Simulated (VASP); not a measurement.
# BW2 (I4/mcm) in VASP: relaxation of cell and atoms with PBEsol

Aim: the relaxation of cell and atoms of BW2 with PBEsol.

All numbers are computed with VASP 6.6.1; they aren't measurements. Logs are shortened: lines on timing, memory, paths and dates and some standing lists are left out, and cuts for length are marked.

### Step 1. The cell of the first run

Symmetry: I4/mcm, No. 140, tetragonal system. The conventional cell has a = 5.568 Å, b = 5.568 Å, c = 4.744 Å, α = 90.00°, β = 90.00°, γ = 90.00°. Within 3.1 Å of B (site symmetry 422) lie 2 B at 2.37 Å and 8 W at 2.38 Å. W (site symmetry m2m) has 4 B at 2.38 Å and 11 W at 2.66 to 3.03 Å within 3.2 Å.

### Step 2. Relaxation of cell and atoms, PBEsol

Input file INCAR:

```
SYSTEM = BW2
ALGO = Fast
EDIFF = 1E-7
EDIFFG = -0.005
ENCUT = 600
GGA = PS
IBRION = 2
ISIF = 3
ISMEAR = 0
LASPH = .True.
LCHARG = .False.
LREAL = .False.
LWAVE = .False.
NELM = 60
NSW = 100
PREC = Accurate
SIGMA = 0.1
```

Input file KPOINTS:

```
k-points
0
Gamma
  10 10 10
  0 0 0
```

Input file POSCAR:

```
BW2
1.0
   -2.7840000000      2.7840000000      2.3720000000
    2.7840000000     -2.7840000000      2.3720000000
    2.7840000000      2.7840000000     -2.3720000000
B W
2 4
Direct
    0.2500000000      0.2500000000      0.0000000000
    0.7500000000      0.7500000000      0.0000000000
    0.6692000000      0.1692000000      0.8384000000
    0.1692000000      0.3308000000      0.5000000000
    0.3308000000      0.8308000000      0.1616000000
    0.8308000000      0.6692000000      0.5000000000
```

Potentials or basis: VASP PAW PBE potentials, release 64 (B, W_sv).

On the command line:

```sh
> cat potpaw_PBE.64/B/POTCAR potpaw_PBE.64/W_sv/POTCAR > POTCAR
> mpirun -np 1 vasp_std > vasp.out
```

OUTCAR:

```text
SYSTEM = BW2
   EDIFF = 1E-7
   EDIFFG = -0.005
   ENCUT = 600
   GGA = PS
   IBRION = 2
   ISIF = 3
   ISMEAR = 0
   LASPH = .True.
   LREAL = .False.
   NELM = 60
   NSW = 100
   PREC = Accurate

 ion  position               nearest neighbor table
   1  0.250  0.250  0.000-   3 2.38   4 2.38   5 2.38   6 2.38   6 2.38   5 2.38   4 2.38   3 2.38

   2  0.750  0.750  0.000-   3 2.38   4 2.38   5 2.38   6 2.38   6 2.38   5 2.38   4 2.38   3 2.38

   3  0.669  0.169  0.838-   1 2.38   2 2.38   2 2.38   1 2.38   5 2.66   5 2.69   5 2.69   6 2.93
                             4 2.93   4 2.93   6 2.93   4 3.03   4 3.03   6 3.03   6 3.03
   4  0.169  0.331  0.500-   1 2.38   2 2.38   1 2.38   2 2.38   6 2.66   6 2.69   6 2.69   3 2.93
                             5 2.93   5 2.93   3 2.93   3 3.03   5 3.03   5 3.03   3 3.03
   5  0.331  0.831  0.162-   1 2.38   2 2.38   1 2.38   2 2.38   3 2.66   3 2.69   3 2.69   6 2.93
                             4 2.93   4 2.93   6 2.93   6 3.03   4 3.03   4 3.03   6 3.03
   6  0.831  0.669  0.500-   1 2.38   2 2.38   2 2.38   1 2.38   4 2.66   4 2.69   4 2.69   3 2.93
                             5 2.93   5 2.93   3 2.93   5 3.03   3 3.03   3 3.03   5 3.03

  LATTYP: Found a body centered tetragonal cell.
 ALAT       =     5.5680000000
 C/A-ratio  =     0.8520114943

  Lattice vectors:

 A1 = (  -2.7840000000,   2.7840000000,   2.3720000000)
 A2 = (   2.7840000000,  -2.7840000000,   2.3720000000)
 A3 = (   2.7840000000,   2.7840000000,  -2.3720000000)

Analysis of symmetry for initial positions (statically):
=====================================================================
 Subroutine PRICEL returns:
 Original cell was already a primitive cell.

 Routine SETGRP: Setting up the symmetry group for a
 body centered tetragonal supercell.

 Subroutine GETGRP returns: Found 16 space group operations
 (whereof  8 operations were pure point group operations)
 out of a pool of 16 trial point group operations.

The static configuration has the point symmetry C_4h.
 The point group associated with its full space group is D_4h.

Analysis of symmetry for dynamics (positions and initial velocities):
=====================================================================
 Subroutine PRICEL returns:
 Original cell was already a primitive cell.

 Routine SETGRP: Setting up the symmetry group for a
 body centered tetragonal supercell.

 Subroutine GETGRP returns: Found 16 space group operations
 (whereof  8 operations were pure point group operations)
 out of a pool of 16 trial point group operations.

The dynamic configuration has the point symmetry C_4h.
 The point group associated with its full space group is D_4h.

 Subroutine INISYM returns: Found 16 space group operations
 (whereof  8 operations are pure point group operations),
 and found     1 'primitive' translations

----------------------------------------------------------------------------------------

                                     Primitive cell

  volume of cell :      73.5382

  direct lattice vectors                    reciprocal lattice vectors
    -2.784000000  2.784000000  2.372000000     0.000000000  0.179597701  0.210792580
     2.784000000 -2.784000000  2.372000000     0.179597701  0.000000000  0.210792580
     2.784000000  2.784000000 -2.372000000     0.179597701  0.179597701  0.000000000

  length of vectors
     4.596487354  4.596487354  4.596487354     0.276927511  0.276927511  0.253989505

  position of ions in fractional coordinates (direct lattice)
     0.250000000  0.250000000  0.000000000
     0.750000000  0.750000000  0.000000000
     0.669200000  0.169200000  0.838400000
     0.169200000  0.330800000  0.500000000
     0.330800000  0.830800000  0.161600000
     0.830800000  0.669200000  0.500000000

  ion indices of the primitive-cell ions
   primitive index   ion index
                 1           1
                 2           2
                 3           3
                 4           4
                 5           5
                 6           6

----------------------------------------------------------------------------------------

 KPOINTS: k-points

Automatic generation of k-mesh.
 Grid dimensions read from file:
 generate k-points for:   10   10   10

 Generating k-lattice:

  Cartesian coordinates                     Fractional coordinates (reciprocal lattice)
     0.000000000  0.017959770  0.021079258     0.100000000  0.000000000 -0.000000000
     0.017959770  0.000000000  0.021079258     0.000000000  0.100000000 -0.000000000
     0.017959770  0.017959770  0.000000000     0.000000000  0.000000000  0.100000000

  Length of vectors
     0.027692751  0.027692751  0.025398950

  Shift w.r.t. Gamma in fractional coordinates (k-lattice)
     0.000000000  0.000000000  0.000000000

 Subroutine IBZKPT returns following result:
 ===========================================

 Found    102 irreducible k-points:

 Following reciprocal coordinates:
            Coordinates               Weight
  0.000000  0.000000  0.000000      1.000000
  0.100000 -0.000000  0.000000      8.000000
  0.200000 -0.000000  0.000000      8.000000
  0.300000  0.000000 -0.000000      8.000000
  0.400000  0.000000  0.000000      8.000000
  0.500000  0.000000 -0.000000      4.000000
[... 16 lines left out ...]
  0.300000  0.300000 -0.000000      8.000000
  0.400000  0.300000 -0.000000     16.000000
 [... further k-points ...]
   k-points           NKPTS =    102   k-points in BZ     NKDIM =    102   number of bands    NBANDS=     37
   number of dos      NEDOS =    301   number of ions     NIONS =      6
   total plane-waves  NPLWV =  64000
   dimension x,y,z NGX =    40 NGY =   40 NGZ =   40
   dimension x,y,z NGXF=    80 NGYF=   80 NGZF=   80
   ions per type =               2   4
   NGX,Y,Z   is equivalent  to a cutoff of  14.47, 14.47, 14.47 a.u.
   NGXF,Y,Z  is equivalent  to a cutoff of  28.93, 28.93, 28.93 a.u.
 SYSTEM =  BW2
   PREC   = accura    normal or accurate (medium, high low for compatibility)
   ISTART =      0    job   : 0-new  1-cont  2-samecut
   ICHARG =      2    charge: 1-file 2-atom 10-const
   ISPIN  =      1    spin polarized calculation?
   LNONCOLLINEAR =      F non collinear calculations
   LSORBIT =      F    spin-orbit coupling
   LASPH  =      T    aspherical Exc in radial PAW
   ENCUT  =  600.0 eV  44.10 Ry    6.64 a.u.   9.18  9.18  9.18*2*pi/ulx,y,z
   NELM   =     60;   NELMIN=  2; NELMDL= -5     # of ELM steps
   EDIFF  = 0.1E-06   stopping-criterion for ELM
   LREAL  =      F    real-space projection
   EDIFFG = -.5E-02   stopping-criterion for IOM
   NSW    =    100    number of steps for IOM
   IBRION =      2    ionic relax: 0-MD 1-quasi-New 2-CG
   NFREE  =      1    steps in history (QN), initial steepest desc. (CG)
   ISIF   =      3    stress and relaxation
   ISYM   =      2    0-nonsym 1-usesym 2-fastsym
   POTIM  = 0.5000    time-step for ionic-motion
   TEBEG  =    0.0;   TEEND  =   0.0 temperature during run
   PSTRESS=    0.0 pullay stress
   NELECT =      62.0000    total number of electrons
   NUPDOWN=      -1.0000    fix difference up-down
   EMIN   =  10.00;   EMAX   =-10.00  energy-range for DOS
   EFERMI =   0.00;   METHOD = LEGACY
   ISMEAR =     0;   SIGMA  =   0.10  broadening in eV -4-tet -1-fermi 0-gaus
   EFERMI_NEDOS =   21; number of points for ismear=-14 and -15
   IALGO  =     68    algorithm
   IMIX   =      4    mixing-type and parameters
     AMIX     =   0.40;   BMIX     =  1.00
     AMIX_MAG =   1.60;   BMIX_MAG =  1.00
  volume/ion in A,a.u.               =      12.26        82.71
  Fermi-wavevector in a.u.,A,eV,Ry     =   1.546563  2.922581 32.543202  2.391858
  Thomas-Fermi vector in A             =   2.651781
   LORBIT       =      0    0 simple, 1 ext, 2 COOP (PROOUT), +10 PAW based schemes
   GGA     = PS    functional components
   LHFCALC =     F    Hartree Fock is set to
   AEXX    =    0.0000 exact exchange contribution
   IVDW    =     0    specifies the selected vdW correction
   LEPSILON=     F    determine dielectric tensor
   LRPA    =     F    only Hartree local field effects (RPA)
 conjugate gradient relaxation of ions
 non-spin polarized calculation
 RMM-DIIS sequential band-by-band and
 Gauss-broadening in eV      SIGMA  =   0.10
  energy-cutoff  :      600.00
  volume of cell :       73.54
 maximum number of plane-waves:      2474
 NGX is ok and might be reduce to    40
   NGX = 19   NGY = 19   NGZ = 19

--------------------------------------- Ionic step        1  -------------------------------------------

 number of electron      61.9999998 magnetization

 Free energy of the ion-electron system (eV)
  ---------------------------------------------------
  ext. energy  EPLUGINS =         0.00000000
  ---------------------------------------------------
  free energy    TOTEN  =       -71.08622014 eV

  energy without entropy =      -71.06821763  energy(sigma->0) =      -71.07721889

------------------------ aborting loop because EDIFF is reached ----------------------------------------

  FORCE on cell =-STRESS in cart. coord.  units (eV):
  Direction    XX          YY          ZZ          XY          YZ          ZX
  --------------------------------------------------------------------------------------
  -------------------------------------------------------------------------------------
  Total       -1.5504203     -1.5504203     -0.6834870      0.0000000     -0.0000000      0.0000000
  in kB      -33.7790079    -33.7790079    -14.8911311      0.0000000     -0.0000000      0.0000000
  external PRESSURE =     -27.4830490 kB  Pullay stress =       0.0000000 kB
[... 105 lines left out ...]
  energy  without entropy=      -71.0752473829  energy(sigma->0) =      -71.08417744

--------------------------------------- Ionic step        4  -------------------------------------------

 number of electron      61.9999999 magnetization

 Free energy of the ion-electron system (eV)
  ---------------------------------------------------
  ext. energy  EPLUGINS =         0.00000000
  ---------------------------------------------------
  free energy    TOTEN  =       -71.09492842 eV

  energy without entropy =      -71.07695270  energy(sigma->0) =      -71.08594056

 E-fermi :  11.4647     XC(G=0): -13.8159

 val. band max:       11.4636010618   @ k =  -0.1000   0.1000   0.1000
 cond. band min:      11.4691720224   @ k =  -0.4000  -0.4000   0.3000
 fundamental gap:      0.0055709605
 Fermi energy:        11.4647490430

 k-point     1 :       0.0000    0.0000    0.0000
  band No.  band energies     occupation
      1     -62.6672      2.00000
      2     -62.5783      2.00000
      3     -62.5050      2.00000
      4     -62.5050      2.00000
      5     -27.2547      2.00000
      6     -27.2196      2.00000
[... 949 lines left out ...]
     36      14.3103      0.00000
     37      14.6740      0.00000

 [... further k-points ...]

------------------------ aborting loop because EDIFF is reached ----------------------------------------

  FORCE on cell =-STRESS in cart. coord.  units (eV):
  Direction    XX          YY          ZZ          XY          YZ          ZX
  --------------------------------------------------------------------------------------
  -------------------------------------------------------------------------------------
  Total       -0.0176282     -0.0176282      0.0038824      0.0000000      0.0000000      0.0000000
  in kB       -0.3870619     -0.3870619      0.0852455      0.0000000      0.0000000      0.0000000
  external PRESSURE =      -0.2296261 kB  Pullay stress =       0.0000000 kB
[... 21 lines left out ...]
  FREE ENERGIE OF THE ION-ELECTRON SYSTEM (eV)
  ---------------------------------------------------
  free  energy   TOTEN  =       -71.0949284176 eV

  energy  without entropy=      -71.0769527015  energy(sigma->0) =      -71.08594056

 reached required accuracy - stopping structural energy minimisation
```

Wall time 13 min (1 thread of Intel Xeon 6975P-C (Granite Rapids), shared host); peak memory 0.43 GiB.

Results:

- Free energy: -71.0949 eV
- Relaxed volume: 12.16 Å³/atom
- Relaxed cell: a = 4.583 Å, b = 4.583 Å, c = 4.583 Å, α = 105.61°, β = 105.61°, γ = 117.51°
- Space group after relaxing (to 0.1 Å): I4/mcm (No. 140)
- Energy gained by relaxing: 1.5 meV/atom
- Ionic steps: 4
- Pressure after relaxing: 0.0 GPa
- Largest force after relaxing: 0.005 eV/Å
- Band gap on the k mesh: zero (bands 31 and 32 overlap by 0.93 eV)

Forces on the atoms (eV/Å):
```
B    0.000  0.000  0.000
B    0.000  0.000  0.000
W   -0.003 -0.003  0.000
W    0.003 -0.003  0.000
W    0.003  0.003  0.000
W   -0.003  0.003  0.000
```

Step by step:
| step | energy change (eV) | largest force (eV/Å) | pressure (GPa) | volume (Å³) |
| --- | --- | --- | --- | --- |
| 1 | 0.0000 | 0.1428 | -2.75 | 73.54 |
| 2 | 0.0335 | 0.0647 | 8.39 | 71.32 |
| 3 | -0.0069 | 0.0867 | 0.34 | 72.88 |
| 4 | -0.0087 | 0.0048 | -0.02 | 72.97 |

Final structure:
```xyz
6
Lattice="-2.7704 2.7704 2.3768 2.7704 -2.7704 2.3768 2.7704 2.7704 -2.3768" Properties=species:S:1:pos:R:3 pbc="T T T"
B     2.7704    2.7704   -1.1884
B     2.7704    2.7704    1.1884
W     0.9417    3.7121    0.0000
W     1.8287    0.9417    0.0000
W     1.8287   -0.9417    2.3768
W     0.9417    1.8287    2.3768
```

Caveat: the PAW data sets were made with another functional, which shifts forces and pressure a little; spin-orbit coupling is left out, which moves the levels of the heavy elements.
